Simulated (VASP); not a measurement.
Crystal: CsCaBr3.

```xyz
5
Lattice="5.7087 0.0000 0.0000 0.0000 5.7087 0.0000 0.0000 0.0000 5.7087" Properties=species:S:1:pos:R:3 pbc="T T T"
Cs    0.0000    0.0000    0.0000
Ca    2.8543    2.8543    2.8543
Br    2.8543    0.0000    2.8543
Br    0.0000    2.8543    2.8543
Br    2.8543    2.8543    0.0000
```

The cell comes from a database or a generator and needn't be the stable form of this composition.

| Item | Value |
| --- | --- |
| Program | VASP 6.6.1 |
| Task | relaxation of cell and atoms |
| Functional | PBE |
| Potentials or basis | VASP PAW PBE potentials, release 64 (Cs_sv, Ca_sv, Br) |
| Cutoff | 600 eV |
| k mesh | 4 × 4 × 4 |
| Occupations | gaussian, width 0.02 eV |
| Spin | no spin polarisation |

At the start: pressure 0.7 GPa; volume 37.21 Å³/atom.

Question: How do energy, volume and symmetry change on relaxing?

Answer: Over 3 steps the energy falls by 2.7 meV/atom and the volume is 38.49 Å³/atom (+3.4 %); space group Pm-3m (No. 221, to 0.05 Å).

Step by step:
```csv
step,energy change (eV),largest force (eV/Å),pressure (GPa),volume (Å³)
1,0.0000,0.0000,0.70,186.04
2,-0.0123,0.0000,0.20,190.46
3,-0.0135,0.0000,0.00,192.44
```

Final structure:
```yaml
crystal:
  lattice:
    - [5.77336, 0.00000, 0.00000]
    - [0.00000, 5.77336, 0.00000]
    - [0.00000, 0.00000, 5.77336]
  atoms:
    - { symbol: Cs, position: [0.00000, 0.00000, 0.00000] }
    - { symbol: Ca, position: [0.50000, 0.50000, 0.50000] }
    - { symbol: Br, position: [0.50000, 0.00000, 0.50000] }
    - { symbol: Br, position: [0.00000, 0.50000, 0.50000] }
    - { symbol: Br, position: [0.50000, 0.50000, 0.00000] }
```

Cost: the PBE cell relaxation behind this (5 atoms in its input) took 91 s of wall time on one MPI rank of Intel Xeon 6975P-C (Granite Rapids). Launch command: `mpirun -np 1 vasp_std > vasp.out`. The host was shared with other jobs, which can slow a run.
